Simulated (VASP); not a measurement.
# Zr7Ir8 (a cell with a defect) in VASP: a series of runs

The runs below take Zr7Ir8 (a cell with a defect) through single point, with PBE.

Program: VASP 6.6.1. These are calculated values, not measurements. Logs are shortened: lines on timing, memory, paths and dates and some standing lists are left out, and cuts for length are marked.

## 1. The crystal as given

The cell holds a defect, 15 atoms: a = 6.692 Å, b = 6.692 Å, c = 6.692 Å, α = 90.00°, β = 90.00°, γ = 90.00°.

## 2. Single point, PBE

File INCAR:

```
  PREC = Accurate
  ENCUT = 520
  EDIFF = 1E-6
  ISMEAR = -1
  SIGMA = 0.1
  LREAL = Auto
  LASPH = T
  NELM = 60
  ALGO = Fast
  ISIF = 2
  LWAVE = F
  LCHARG = F
  GGA = PE
  NBANDS = 91
```

File KPOINTS:

```
Automatic mesh
0
Gamma
  2 2 2
```

File POSCAR:

```
Zr7Ir8
1.0
    6.6917140000      0.0000000000      0.0000000000
    0.0000000000      6.6917140000      0.0000000000
    0.0000000000      0.0000000000      6.6917140000
Zr Ir
7 8
Direct
    0.2495540007      0.2490829704      0.2558884017
    0.2496388818      0.2493116113      0.7527147753
    0.2495439883      0.7491660582      0.7504921758
    0.7496633897      0.2490949255      0.2499259532
    0.7496867021      0.2490421736      0.7493915610
    0.7495118590      0.7491705414      0.2455581634
    0.7495593805      0.7490194590      0.7485068848
    0.0103293416      0.0317625649      0.0060441914
   -0.0355124263     -0.0096126344      0.4929460524
   -0.0116364806      0.5099620217     -0.0124543577
    0.0133127327      0.4907182226      0.5180427615
    0.5107083178     -0.0121287311     -0.0128290002
    0.4859284183      0.0075550151      0.5181968327
    0.4888638397      0.4673886242      0.0059023742
    0.5344318361      0.5076558861      0.4928282948
```

Potentials or basis: VASP PAW PBE potentials, release 64 (Zr_sv, Ir).

Launch:

```sh
$ cat potpaw_PBE.64/Zr_sv/POTCAR potpaw_PBE.64/Ir/POTCAR > POTCAR
$ mpirun -np 1 vasp_std > vasp.out
```

OUTCAR:

```text
PREC = Accurate
   ENCUT = 520
   EDIFF = 1E-6
   ISMEAR = -1
   LREAL = Auto
   LASPH = T
   NELM = 60
   ISIF = 2
   GGA = PE

 ion  position               nearest neighbor table
   1  0.250  0.249  0.256-   8 2.73  14 2.74  11 2.86  13 2.86  15 3.02   9 3.03  10 3.05  12 3.06
                             2 3.32   4 3.35   4 3.35   2 3.37
   2  0.250  0.249  0.753-   8 2.75  14 2.75  11 2.75  13 2.75  10 2.93  12 2.93  15 3.11   9 3.11
                             1 3.32   3 3.34   5 3.35   5 3.35   3 3.35   1 3.37
   3  0.250  0.749  0.750-  13 2.81  11 2.81  12 2.85  10 2.85  14 3.01   8 3.01   9 3.04  15 3.04
                             2 3.34   7 3.35   7 3.35   2 3.35
   4  0.750  0.249  0.250-   9 2.78  15 2.78   8 2.80  14 2.80  10 2.95  12 2.95  11 2.99  13 2.99
                             5 3.34   1 3.35   6 3.35   6 3.35   1 3.35   5 3.35
   5  0.750  0.249  0.749-   9 2.83  15 2.83   8 2.85  13 2.85  11 2.85  14 2.85  10 2.85  12 2.85
                             4 3.34   2 3.35   7 3.35   7 3.35   2 3.35   4 3.35
   6  0.750  0.749  0.246-   9 2.72  15 2.72  12 2.85  10 2.85  14 3.03   8 3.03  13 3.07  11 3.07
                             7 3.33   4 3.35   4 3.35   7 3.37
   7  0.750  0.749  0.749-   9 2.76  15 2.76  12 2.77  10 2.77  13 2.91  11 2.91  14 3.09   8 3.10
                             6 3.33   5 3.35   3 3.35   3 3.35   5 3.35   6 3.37
   8  0.010  0.032  0.006-   1 2.73   2 2.75   4 2.80   5 2.85   3 3.01   6 3.03   7 3.10  10 3.21
                             9 3.28  12 3.36  12 3.36
   9  0.964  0.990  0.493-   6 2.72   7 2.76   4 2.78   5 2.83   1 3.03   3 3.04   2 3.11  13 3.21
                             8 3.28  11 3.36  11 3.37
  10  0.988  0.510  0.988-   7 2.77   6 2.85   3 2.85   5 2.85   2 2.93   4 2.95   1 3.05  11 3.15
                             8 3.21  14 3.36  14 3.36
  11  0.013  0.491  0.518-   2 2.75   3 2.81   5 2.85   1 2.86   7 2.91   4 2.99   6 3.07  10 3.15
                            15 3.21   9 3.36   9 3.37
  12  0.511  0.988  0.987-   7 2.77   6 2.85   3 2.85   5 2.85   2 2.93   4 2.95   1 3.06  13 3.15
                            14 3.21   8 3.36   8 3.36
  13  0.486  0.008  0.518-   2 2.75   3 2.81   5 2.85   1 2.86   7 2.91   4 2.99   6 3.07  12 3.15
                             9 3.21  15 3.37  15 3.37
  14  0.489  0.467  0.006-   1 2.74   2 2.75   4 2.80   5 2.85   3 3.01   6 3.03   7 3.09  12 3.21
                            15 3.28  10 3.36  10 3.36
  15  0.534  0.508  0.493-   6 2.72   7 2.76   4 2.78   5 2.83   1 3.02   3 3.04   2 3.11  11 3.21
                            14 3.28  13 3.37  13 3.37

  LATTYP: Found a simple cubic cell.
 ALAT       =     6.6917140000

  Lattice vectors:

 A1 = (   6.6917140000,   0.0000000000,   0.0000000000)
 A2 = (   0.0000000000,   6.6917140000,   0.0000000000)
 A3 = (   0.0000000000,   0.0000000000,   6.6917140000)

Analysis of symmetry for initial positions (statically):
[... 157 lines left out ...]
  Thomas-Fermi vector in A             =   2.447053
   LORBIT       =      0    0 simple, 1 ext, 2 COOP (PROOUT), +10 PAW based schemes
   GGA     = PE    functional components
   LHFCALC =     F    Hartree Fock is set to
   AEXX    =    0.0000 exact exchange contribution
   IVDW    =     0    specifies the selected vdW correction
   LEPSILON=     F    determine dielectric tensor
   LRPA    =     F    only Hartree local field effects (RPA)
 non-spin polarized calculation
 RMM-DIIS sequential band-by-band and
  energy-cutoff  :      520.00
  volume of cell :      299.65
 maximum number of plane-waves:      8144
 NGX is ok and might be reduce to    50
   NGX = 25   NGY = 25   NGZ = 25

 number of electron     156.0000002 magnetization

 Free energy of the ion-electron system (eV)
  ---------------------------------------------------
  ext. energy  EPLUGINS =         0.00000000
  ---------------------------------------------------
  free energy    TOTEN  =      -138.89821518 eV

  energy without entropy =     -138.36682361  energy(sigma->0) =     -138.63251939

 E-fermi :   7.9553     XC(G=0): -11.7819

 val. band max:        7.9529188362   @ k =   0.5000   0.5000   0.0000
 cond. band min:       8.0035457521   @ k =   0.5000   0.5000   0.0000
 fundamental gap:      0.0506269160
 Fermi energy:         7.9553498785

 k-point     1 :       0.0000    0.0000    0.0000
  band No.  band energies     occupation
      1     -41.1015      2.00000
      2     -40.9588      2.00000
      3     -40.9217      2.00000
      4     -40.8721      2.00000
      5     -40.7850      2.00000
      6     -40.7605      2.00000
[... 733 lines left out ...]
     89      10.0850      0.00000
     90      10.1260      0.00000
 [bands above 90 left out]

------------------------ aborting loop because EDIFF is reached ----------------------------------------

  FORCE on cell =-STRESS in cart. coord.  units (eV):
  Direction    XX          YY          ZZ          XY          YZ          ZX
  --------------------------------------------------------------------------------------
  -------------------------------------------------------------------------------------
  Total      -15.1971968    -14.7039434    -13.6783791      0.5278009      0.0200870      0.0040082
  in kB      -81.2572192    -78.6198643    -73.1363203      2.8220751      0.1074026      0.0214313
  external PRESSURE =     -77.6711346 kB  Pullay stress =       0.0000000 kB

 VOLUME and BASIS-vectors are now :
 -----------------------------------------------------------------------------
  energy-cutoff  :      520.00
  volume of cell :      299.65
      direct lattice vectors                 reciprocal lattice vectors
     6.691714000  0.000000000  0.000000000     0.149438544  0.000000000  0.000000000
     0.000000000  6.691714000  0.000000000     0.000000000  0.149438544  0.000000000
     0.000000000  0.000000000  6.691714000     0.000000000  0.000000000  0.149438544

 POSITION                                       TOTAL-FORCE (eV/Angst)
 -----------------------------------------------------------------------------------
      1.66994      1.66679      1.71233         0.008568      0.002622     -0.007826
      1.67051      1.66832      5.03695         0.003293     -0.005364      0.014645
      1.66988      5.01320      5.02208         0.000850      0.001943      0.002059
      5.01653      1.66687      1.67243        -0.007850      0.004663      0.001416
      5.01669      1.66652      5.01471        -0.003769      0.000553      0.003223
      5.01552      5.01324      1.64320         0.000953     -0.003148      0.000453
      5.01584      5.01222      5.00879        -0.001291     -0.000765     -0.005926
      0.06912      0.21255      0.04045         0.002230     -0.006433     -0.009935
      6.45407      6.62739      3.29865         0.001816     -0.003770      0.007617
      6.61385      3.41252      6.60837        -0.008156      0.004239      0.001730
      0.08908      3.28375      3.46659        -0.000098     -0.007200     -0.003962
      3.41751      6.61055      6.60587         0.007167      0.002919      0.003144
      3.25169      0.05056      3.46763        -0.001083      0.010128     -0.008467
      3.27134      3.12763      0.03950        -0.003251     -0.001536     -0.005441
      3.57626      3.39709      3.29787         0.000622      0.001149      0.007270
 -----------------------------------------------------------------------------------
    total drift:                                0.001772     -0.000397     -0.005250

  FREE ENERGIE OF THE ION-ELECTRON SYSTEM (eV)
  ---------------------------------------------------
  free  energy   TOTEN  =      -138.8982151786 eV

  energy  without entropy=     -138.3668236050  energy(sigma->0) =     -138.63251939
```

OSZICAR:

```text
N       E                     dE             d eps       ncg     rms          rms(c)
DAV:   1     0.200766475560E+04    0.20077E+04   -0.73276E+04  1456   0.170E+03
DAV:   2     0.646329241760E+02   -0.19430E+04   -0.18939E+04  1504   0.557E+02
DAV:   3    -0.124147745405E+03   -0.18878E+03   -0.18073E+03  2173   0.153E+02
[... 20 lines left out ...]
RMM:  24    -0.138898209667E+03   -0.30196E-05   -0.30491E-05  1953   0.132E-02    0.182E-03
RMM:  25    -0.138898212049E+03   -0.23823E-05   -0.22197E-05  1911   0.124E-02    0.101E-03
RMM:  26    -0.138898213363E+03   -0.13143E-05   -0.16080E-05  1798   0.112E-02    0.834E-04
RMM:  27    -0.138898214469E+03   -0.11062E-05   -0.11599E-05  1746   0.993E-03    0.682E-04
RMM:  28    -0.138898215179E+03   -0.70922E-06   -0.83266E-06  1578   0.903E-03
   1 F= -.13889822E+03 E0= -.13863252E+03  d E =-.531392E+00
```

It took 9.8 min on 1 thread of Intel Xeon 6975P-C (Granite Rapids), shared host; peak memory 0.44 GiB.

What came out:

```yaml
Free_energy: -138.8982 eV
Pressure: -7.8 GPa
Largest_force: 0.016 eV/Å
Band_gap_on_the_k_mesh: none (metal or under the smearing width)
```

Forces on the atoms (eV/Å):
```
Zr   0.009  0.003 -0.008
Zr   0.003 -0.005  0.015
Zr   0.001  0.002  0.002
Zr  -0.008  0.005  0.001
Zr  -0.004  0.001  0.003
Zr   0.001 -0.003  0.000
Zr  -0.001 -0.001 -0.006
Ir   0.002 -0.006 -0.010
Ir   0.002 -0.004  0.008
Ir  -0.008  0.004  0.002
Ir   0.000 -0.007 -0.004
Ir   0.007  0.003  0.003
Ir  -0.001  0.010 -0.008
Ir  -0.003 -0.002 -0.005
Ir   0.001  0.001  0.007
```

Levels at points of the mesh, in eV from the Fermi level:
```tsv
k point	band 75	band 76	band 77	band 78	band 79	band 80	band 81	band 82
(0.00, 0.00, 0.00)	-0.33	-0.07	0.07	0.13	0.22	0.29	0.34	0.36
(0.50, 0.00, 0.00)	-0.28	-0.25	-0.23	-0.19	-0.09	-0.04	0.09	0.33
(0.00, 0.50, 0.00)	-0.28	-0.24	-0.23	-0.17	-0.07	-0.05	0.11	0.34
(0.00, 0.00, 0.50)	-0.29	-0.24	-0.22	-0.21	-0.06	0.08	0.14	0.38
(0.50, 0.50, 0.00)	-0.59	-0.47	-0.34	-0.10	0.00	0.05	0.79	1.16
(0.00, 0.50, 0.50)	-0.57	-0.49	-0.10	-0.06	0.10	0.11	0.79	1.02
(0.50, 0.00, 0.50)	-0.57	-0.49	-0.15	-0.14	0.09	0.12	0.79	1.06
(0.50, 0.50, 0.50)	-1.52	-1.48	1.33	1.34	1.41	1.50	1.54	1.55
```

Caveat: the k mesh is coarse (spacing up to 0.47 Å⁻¹), so the values aren't converged. Spin-orbit coupling is left out, which matters for the levels of Ir.

[end of part 1 of 2]
